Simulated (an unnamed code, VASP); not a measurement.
# SnO2 (Cassiterite): VASP beside the unnamed code

One calculation is typed for both programs; each brings its own data sets and cutoff. How far apart do they land?

Method: plane waves, with VASP 6.6.1 beside it; single point at PBEsol and zone-centre phonons at PBEsol with D3(BJ), in the unnamed code.

### Step 1. The starting structure

Symmetry: P4_2/mnm, No. 136, tetragonal system. The conventional cell has a = 4.738 Å, b = 4.738 Å, c = 3.187 Å, α = 90.00°, β = 90.00°, γ = 90.00°. Sn has 6 O at 2.05 to 2.06 Å nearest. O has 3 Sn at 2.05 to 2.06 Å nearest. Farther neighbours and most contacts between anions are not listed.

### Step 2. VASP: single point, PBEsol

A single point gives forces, pressure and levels at one fixed geometry, so differences don't come from the geometry; what else differs is listed under the comparison.

Lines of VASP's logs that name or quote its potential files are left out.

INCAR reads:

```
SYSTEM = SnO2
PREC = Accurate
ENCUT = 520
EDIFF = 1E-05
NELM = 100
ISMEAR = 0
SIGMA = 0.05
LREAL = .FALSE.
ALGO = Normal
GGA = PS
NBANDS = 32
LORBIT = 11
LWAVE = .FALSE.
LCHARG = .FALSE.
KPAR = 8
```

POSCAR reads:

```
SnO2
1.0
    4.7380000000      0.0000000000      0.0000000000
    0.0000000000      4.7380000000      0.0000000000
    0.0000000000      0.0000000000      3.1865000000
Sn O
2 4
Direct
    0.5000000000      0.5000000000      0.5000000000
    0.0000000000      0.0000000000      0.0000000000
    0.8071000000      0.1929000000      0.5000000000
    0.6929000000      0.6929000000      0.0000000000
    0.1929000000      0.8071000000      0.5000000000
    0.3071000000      0.3071000000      0.0000000000
```

KPOINTS reads:

```
Automatic mesh
0
Gamma
6 6 6
0 0 0
```

PAW data sets: Sn_d and O (PBE family, release 64).

Launch:

```
mpirun -np 8 vasp_std
```

Numbers of over 12 decimals in the logs are rounded to 6 here.

The program printed:

```text
[banner, memory and clock lines left out]
running    8 mpi-ranks, on    1 nodes
 distrk:  each k-point on    1 cores,    8 groups
 distr:  one band on    1 cores,    1 groups

 POSCAR found type information on POSCAR SnO
 POSCAR found :  2 types and       6 ions
|                                                                             |
|           W    W    AA    RRRRR   N    N  II  N    N   GGGG   !!!           |
|           W    W   A  A   R    R  NN   N  II  NN   N  G    G  !!!           |
|           W    W  A    A  R    R  N N  N  II  N N  N  G       !!!           |
|           W WW W  AAAAAA  RRRRR   N  N N  II  N  N N  G  GGG   !            |
|           WW  WW  A    A  R   R   N   NN  II  N   NN  G    G                |
|           W    W  A    A  R    R  N    N  II  N    N   GGGG   !!!           |
|                                                                             |
|     For optimal performance we recommend to set                             |
|       NCORE = 2 up to number-of-cores-per-socket                            |
|     NCORE specifies how many cores store one orbital (NPAR=cpu/NCORE).      |
|     This setting can greatly improve the performance of VASP for DFT.       |
|     The default, NCORE=1 might be grossly inefficient on modern             |
|     multi-core architectures or massively parallel machines. Do your        |
|     Unfortunately you need to use the default for GW and RPA                |
|     calculations (for HF NCORE is supported but not extensively tested      |
|     yet).                                                                   |
|                                                                             |

|                                                                             |
|               ----> ADVICE to this user running VASP <----                  |
|                                                                             |
|     You enforced a specific xc type in the INCAR file but a different       |
|     [... a line on the potential file left out ...]
|     I HOPE YOU KNOW WHAT YOU ARE DOING!                                     |
|                                                                             |

 LDA part: xc-table for (Slater+PW92), standard interpolation
 POSCAR, INCAR and KPOINTS ok, starting setup
 FFT: planning ... GRIDC
 FFT: planning ... GRID_SOFT
 FFT: planning ... GRID
 WAVECAR not read
 entering main loop
       N       E                     dE             d eps       ncg     rms          rms(c)
DAV:   1     0.627621791483E+03    0.62762E+03   -0.26251E+04  2824   0.255E+03
DAV:   2     0.493412879089E+02   -0.57828E+03   -0.55452E+03  2856   0.671E+02
DAV:   3    -0.407301941017E+02   -0.90071E+02   -0.88865E+02  2976   0.219E+02
DAV:   4    -0.450164974609E+02   -0.42863E+01   -0.42704E+01  3048   0.527E+01
DAV:   5    -0.451529865862E+02   -0.13649E+00   -0.13642E+00  3344   0.948E+00    0.151E+01
DAV:   6    -0.396154470787E+02    0.55375E+01   -0.19570E+01  4032   0.669E+01    0.598E+00
DAV:   7    -0.396860483191E+02   -0.70601E-01   -0.18981E+00  2944   0.789E+00    0.322E+00
DAV:   8    -0.396433435945E+02    0.42705E-01   -0.23711E-01  3656   0.479E+00    0.705E-01
DAV:   9    -0.396305489769E+02    0.12795E-01   -0.58771E-02  4096   0.376E+00    0.132E-01
DAV:  10    -0.396309520411E+02   -0.40306E-03   -0.41918E-03  3504   0.572E-01    0.445E-02
DAV:  11    -0.396310114240E+02   -0.59383E-04   -0.18603E-04  3848   0.120E-01    0.166E-02
DAV:  12    -0.396310139497E+02   -0.25258E-05   -0.14260E-05  2080   0.290E-02
   1 F= -.39631014E+02 E0= -.39631014E+02  d E =-.176463E-11
```

Parts of OUTCAR (step 2):

```text
ion  position               nearest neighbor table
   1  0.500  0.500  0.500-   4 2.05   6 2.05   4 2.05   6 2.05   5 2.06   3 2.06   2 3.71   2 3.71
                             2 3.71   2 3.71   2 3.71   2 3.71   2 3.71   2 3.71
   2  0.000  0.000  0.000-   3 2.05   5 2.05   3 2.05   5 2.05   4 2.06   6 2.06   1 3.71   1 3.71
                             1 3.71   1 3.71   1 3.71   1 3.71   1 3.71   1 3.71
   3  0.807  0.193  0.500-   2 2.05   2 2.05   1 2.06
   4  0.693  0.693  0.000-   1 2.05   1 2.05   2 2.06
   5  0.193  0.807  0.500-   2 2.05   2 2.05   1 2.06
   6  0.307  0.307  0.000-   1 2.05   1 2.05   2 2.06

  LATTYP: Found a simple tetragonal cell.
 ALAT       =     4.7380000000
 C/A-ratio  =     0.6725411566

 Subroutine GETGRP returns: Found 16 space group operations
 (whereof  8 operations were pure point group operations)

The static configuration has the point symmetry D_2h.
 The point group associated with its full space group is D_4h.

 Found     40 irreducible k-points:

   k-points           NKPTS =     40   k-points in BZ     NKDIM =     40   number of bands    NBANDS=     32

   dimension x,y,z NGX =    36 NGY =   36 NGZ =   24
   dimension x,y,z NGXF=    72 NGYF=   72 NGZF=   48

   ENCUT  =  520.0 eV  38.22 Ry    6.18 a.u.   8.81  8.81  5.92*2*pi/ulx,y,z

   NELECT =      52.0000    total number of electrons

 k-points in reciprocal lattice and weights: Automatic mesh
   0.00000000  0.00000000  0.00000000       0.005
   0.16666667  0.00000000  0.00000000       0.019
   0.33333333  0.00000000  0.00000000       0.019
   0.50000000  0.00000000  0.00000000       0.009
   0.16666667  0.16666667  0.00000000       0.019
   0.33333333  0.16666667  0.00000000       0.037
   0.50000000  0.16666667  0.00000000       0.019
   0.33333333  0.33333333  0.00000000       0.019
   0.50000000  0.33333333  0.00000000       0.019
[...]
0.50000000  0.33333333  0.50000000       0.019
   0.50000000  0.50000000  0.50000000       0.005

 average (electrostatic) potential at core
       1 -99.1014       2 -99.1014       3 -67.8187       4 -67.8187       5 -67.8187
       6 -67.8187

 E-fermi :   6.2402

 k-point     1 :       0.0000    0.0000    0.0000
  band No.  band energies     occupation
    ...
     22       4.7676      2.00000
     23       4.7676      2.00000
     24       5.2278      2.00000
     25       5.2278      2.00000
     26       6.0274      2.00000
     27       7.1940      0.00000
     28      12.0429      0.00000
     29      12.1894      0.00000
     30      12.1894      0.00000
     31      16.2682      0.00000
    ...

 k-point     2 :       0.1667    0.0000    0.0000
  band No.  band energies     occupation
    ...
     22       4.6695      2.00000
     23       4.7742      2.00000
     24       4.7892      2.00000
     25       5.2464      2.00000
     26       5.8836      2.00000
     27       7.8950      0.00000
     28      11.8136      0.00000
     29      12.3030      0.00000
     30      12.4444      0.00000
     31      16.5410      0.00000
    ...

 k-point     3 :       0.3333    0.0000    0.0000
  band No.  band energies     occupation
    ...
     22       4.3587      2.00000
     23       4.7908      2.00000
     24       4.8112      2.00000
     25       5.2942      2.00000
     26       5.5713      2.00000
     27       9.1494      0.00000
     28      11.2994      0.00000
     29      12.6410      0.00000
     30      12.8116      0.00000
     31      16.8452      0.00000
    ...

  Total        2.0403867      2.0403867      3.0712621      0.0000000      0.0000000      0.0000000
  in kB       45.7002981     45.7002981     68.7897018      0.0000000      0.0000000      0.0000000
  external PRESSURE =      53.3967660 kB  Pullay stress =       0.0000000 kB

  energy-cutoff  :      520.00
  volume of cell :       71.53
      direct lattice vectors                 reciprocal lattice vectors
     4.738000000  0.000000000  0.000000000     0.211059519  0.000000000  0.000000000
     0.000000000  4.738000000  0.000000000     0.000000000  0.211059519  0.000000000
     0.000000000  0.000000000  3.186500000     0.000000000  0.000000000  0.313823945

 POSITION                                       TOTAL-FORCE (eV/Angst)
 -----------------------------------------------------------------------------------
      2.36900      2.36900      1.59325        -0.000000      0.000000      0.000000
      0.00000      0.00000      0.00000        -0.000000      0.000000      0.000000
      3.82404      0.91396      1.59325        -0.160325      0.160325     -0.000000
      3.28296      3.28296      0.00000         0.160325      0.160325     -0.000000
      0.91396      3.82404      1.59325         0.160325     -0.160325      0.000000
      1.45504      1.45504      0.00000        -0.160325     -0.160325      0.000000
 -----------------------------------------------------------------------------------
    total drift:                               -0.000000      0.000000      0.000000

  FREE ENERGIE OF THE ION-ELECTRON SYSTEM (eV)
  ---------------------------------------------------
  free  energy   TOTEN  =       -39.6310139497 eV

  energy  without entropy=      -39.6310139497  energy(sigma->0) =      -39.63101395

 total charge
# of ion       s       p       d       tot
------------------------------------------
    1        0.885   1.118  10.394  12.397
    2        0.885   1.118  10.394  12.397
    3        1.556   3.498   0.000   5.054
    4        1.556   3.498   0.000   5.054
    5        1.556   3.498   0.000   5.054
    6        1.556   3.498   0.000   5.054
--------------------------------------------------
tot          7.993  16.226  20.788  45.008

[... 3 further parts left out ...]
```

The run ends at a pressure of 5.34 GPa, with forces up to 0.23 eV/Å.

### Step 3. The unnamed code: single point, PBEsol

The unnamed code runs on its default PAW (the set named soft_2) files.

The same cell, functional, mesh and smearing now go to the unnamed code, which takes its cutoff from its data sets.

input.yaml reads:

```yaml
crystal:
  lattice:
    - [4.738, 0.0, 0.0]
    - [0.0, 4.738, 0.0]
    - [0.0, 0.0, 3.1865]
  atoms:
    - { symbol: Sn, position: [0.5, 0.5, 0.5] }
    - { symbol: Sn, position: [0.0, 0.0, 0.0] }
    - { symbol: O, position: [0.8071, 0.1929, 0.5] }
    - { symbol: O, position: [0.6929, 0.6929, 0.0] }
    - { symbol: O, position: [0.1929, 0.8071, 0.5] }
    - { symbol: O, position: [0.3071, 0.3071, 0.0] }
hamiltonian:
  xc: pbesol
  pseudopotentials: { kind: paw }
kpoints:
  mp_grid: { grid: [6, 6, 6] }
scf:
  occupations: { method: gaussian, width: 0.05 }
  n_extra_bands: 5
output:
  forces: true
  stress: true
  eigenvalues: true
  write_density: true
  write_potential: true
  elf: true
  volumetric_format: npy
```

Launch:

```
dft run input.yaml --threads 4 --pin off --max-ram 9216MiB --backend cpu --events-out ev --progress --plain --runs-dir out
```

The program printed:

```text
scf.n_extra_bands = 5 over 26 filled bands (N_el = 52.0): the run solves 31 bands
Engine: dft, aarch64-unknown-linux-gnu
Pseudopotentials: kind: paw
Pseudopotential: Sn, paw, valence charge 14, recommended cutoff 420 eV (normal), Sn.paw
Pseudopotential: O, paw, valence charge 6, recommended cutoff 420 eV (normal), O.paw
Functional definition: PBEsol
  exchange = pbesol_x
  correlation = pbesol_c
Crystal: 6 atoms, lattice volume = 71.533 Å³
Basis set: ecut = 420 eV, 1411 PW (Γ), exchange–correlation on 64×64×48 points (8 copies of the dense FFT grid, shifted against one another)
Bands: 31, of which v1, the nominal top of the filled ones, is band 26 counted from 1 (25 counted from 0)
Symmetry: 16 space group operations
Space group: P42/mnm (ITA 136), of the structure as read, at distance tolerance 4.2e-5 Å
k-points: 40 of 216
Non-local potential: Sn, projectors of the file, l = 0: 2, l = 1: 2, l = 2: 2, l = 3: 2
Non-local potential: O, projectors of the file, l = 0: 2, l = 1: 2, l = 2: 1
PAW form: soft (Blöchl's): semilocal exchange-correlation on the pseudo side does not see the compensation charge
PAW frozen core: Sn, regenerated for the run's functional, and the local potential with it (the file was generated under x = pbe(κ = 0.804, μ = 0.219515), c = pbe(β = 0.066725))
PAW frozen core: O, regenerated for the run's functional, and the local potential with it (the file was generated under x = pbe(κ = 0.804, μ = 0.219515), c = pbe(β = 0.066725))
PAW one-centre angular grid: Sn, 590 points (default); XC on 64 Gauss nodes
PAW one-centre angular grid: O, 110 points (default); XC on 64 Gauss nodes
Initial density: superposition of atomic densities (neutral atoms: chi_scale 0, normalization atom), corrected by the library's trained network
Initial wavefunctions: pseudopotential atomic-orbital guess
Functional: x = pbesol(κ = 0.804, μ = 0.123457), c = pbesol(β = 0.046)
SCF iter   1: F=—  HF=-14143.083754 eV  |F-HF|=—  |Δ(HF+E_count)|=         —  Δρ=1.60e-2  dr2=1.45e-1  ethr=1.77e-3  ⟨swp⟩=6.1  Hψ=5464  notcnv=0
preconditioner: auto → Resta (q_TF=auto, 2.587 Å⁻¹)  ε∞=3.8  [insulator: Δε(μ)=1.045 eV  Ē_g=19.011 eV  σ=0.050 eV  W_gap=1.00  n_scr=18 (ndim 8)  ℏωp=31.7 eV  f_vac=0.027  D(μ)=0.00/eV (n_scr^D=0)  ε∞_Penn≈3.8]
SCF iter   2: F=—  HF=-14143.042758 eV  |F-HF|=—  |Δ(HF+E_count)|=   4.10e-2  Δρ=2.50e-3  dr2=2.17e-3  ethr=2.78e-4  ⟨swp⟩=2.0  Hψ=2110  notcnv=0  defer=40
SCF iter   3: F=—  HF=-14143.042657 eV  |F-HF|=—  |Δ(HF+E_count)|=   1.01e-4  Δρ=1.23e-3  dr2=6.04e-4  ethr=4.17e-6  ⟨swp⟩=2.0  Hψ=1851  notcnv=0  defer=40
SCF iter   4: F=—  HF=-14143.042704 eV  |F-HF|=—  |Δ(HF+E_count)|=   4.70e-5  Δρ=2.68e-4  dr2=5.40e-5  ethr=1.16e-6  ⟨swp⟩=2.0  Hψ=1801  notcnv=0  defer=40
SCF iter   5: F=—  HF=-14143.042651 eV  |F-HF|=—  |Δ(HF+E_count)|=   5.28e-5  Δρ=5.44e-5  dr2=1.70e-6  ethr=1.04e-7  ⟨swp⟩=2.0  Hψ=1641  notcnv=0  defer=40
SCF iter   6: F=-14143.042653 eV  HF=-14143.042653 eV  |F-HF|=6.08e-9  |Δ(HF+E_count)|=   1.68e-6  Δρ=7.11e-6  dr2=3.91e-8  ethr=1.92e-10  ⟨swp⟩=14.4  Hψ=10378  notcnv=0
SCF 1 converged in 6 iterations: F = -14143.042653 eV  dr2 = 3.91e-8
  greatest PAW one-centre occupation: 0.997 electrons in one spin orbital (limit 2), on the Sn atom at site 0 (counted from 0), in its partial waves of l = 2
SCF converged after 6 iterations
Free energy (F): -14143.042653 eV
Harris-Foulkes:  -14143.042653 eV  (|F-HF|=6.08e-9)
Internal energy: -14143.042653 eV  (E = F + TS)
E sigma→0 (E₀):  -14143.042653 eV
Fermi energy:    9.988506 eV
--- Per-component energies (eV) ---
  E_band       = -120.440608
  E_kinetic    = 1082.466970
  E_local      = -2858.521873  (includes V_loc(G=0)·N_el)
  E_nonlocal   = 139.462056
  E_hartree    = 1484.075876
  E_xc         = -1044.358377
  E_vxc        = -562.624341  (∫ρ·V_xc dr)
  E_paw        = -8764.036329  (= ΣΔE_a)
  E_vpaw       = -889.395152  (= ΣTr[D̂ρ^β])
  E_aug_tail   = 0.009971  (compensation charges beyond the density's cutoff)
  E_ewald      = -4182.851779
  E_core_change = 0.710831  (= ΣΔE_core)
  E_smearing   = -0.000000  (= −TS)
  E_closure    = 0.000000  (closes the sum)
  Σ components = -14143.042653   (vs F -14143.042653, Δ=0.00e0)
--- Forces (eV/Å), atoms counted from 1 ---
  atom   1  Sn    -0.00000000    -0.00000000    -0.00000000
  atom   2  Sn     0.00000000    -0.00000000     0.00000000
  atom   3  O     -0.14868594     0.14868594     0.00000000
  atom   4  O      0.14868594     0.14868594    -0.00000000
  atom   5  O      0.14868594    -0.14868594    -0.00000000
  atom   6  O     -0.14868594    -0.14868594     0.00000000
  max |Σ_I F_I| component: 8.33e-17 eV/Å
--- Stress (GPa, compression-positive) ---
        4.047256       0.000000       0.000000
        0.000000       4.047256       0.000000
        0.000000       0.000000       5.987774
  P = ⅓ Tr σ = 4.6941 GPa (46.941 kbar)
--- Band table (eV; the first three rows and the last of 40) ---
  k-point 0: bands = [... 22 lower, 8.1556, 8.6090, 8.6090, 9.3978, 10.5793, 15.4375, 15.5883, 15.5883, ... 1 higher]
  k-point 1: bands = [... 22 lower, 7.2174, 8.6313, 8.6313, 9.1629, 12.0901, 15.9583, 16.6856, 16.6856, ... 1 higher]
  k-point 2: bands = [... 22 lower, 6.9423, 8.3934, 8.3934, 8.5315, 14.1539, 16.2794, 18.0748, 18.6788, ... 1 higher]
  k-point 39: bands = [... 22 lower, 8.4109, 8.4109, 8.5529, 8.5529, 14.2209, 14.2209, 18.1038, 18.1038, ... 1 higher]
```

It took 1.5 s on 4 threads of Arm Neoverse V2, shared host; peak memory 0.39 GiB; 5.3 s of CPU time.

The run ends at a pressure of 4.69 GPa, with forces up to 0.21 eV/Å.

### Step 4. Comparison

Known differences besides the PAW data sets themselves: the cutoff is 420 eV in the unnamed code and 520 eV in VASP; the unnamed code makes its cores anew for this functional, VASP keeps those of its PBE data sets; VASP leaves aspherical gradient terms in its spheres out (LASPH is not set), the unnamed code keeps them. Total energies have different zeros and are not compared.

The two programs side by side:

```csv
quantity,unnamed code,VASP,difference
pressure (GPa),4.69,5.34,-0.65
gap on the k mesh (eV),1.182,1.167,+0.015
```

Forces (eV/Å; atoms numbered as in POSCAR):

```csv
atom,"unnamed code x, y, z","VASP x, y, z"
Sn1,"0.000, 0.000, 0.000","0.000, 0.000, 0.000"
Sn2,"0.000, 0.000, 0.000","0.000, 0.000, 0.000"
O3,"-0.149, 0.149, 0.000","-0.160, 0.160, 0.000"
O4,"0.149, 0.149, 0.000","0.160, 0.160, 0.000"
O5,"0.149, -0.149, 0.000","0.160, -0.160, 0.000"
O6,"-0.149, -0.149, 0.000","-0.160, -0.160, 0.000"
```

The forces differ by 7.8 meV/Å r.m.s., which is 7.3 % of the r.m.s. force of 0.11 eV/Å (both taken over all components). The unnamed code's pressure holds a Pulay correction of 0.90 GPa; VASP's holds none.

(Part 1 of 2 ends here.)

[Lines on the potential files, build, host, timing and source positions are cut from VASP's logs without a mark.]

[Logs are printed without paths, hosts, clocks, repeated set-up lines and the standing remarks that a program may print on its own settings, such as how far it seeks lower states.]

[Hosts, paths, dates, database ids (printed as entryN), source tags and the programs' standing remarks are cut or masked in the printed files.]
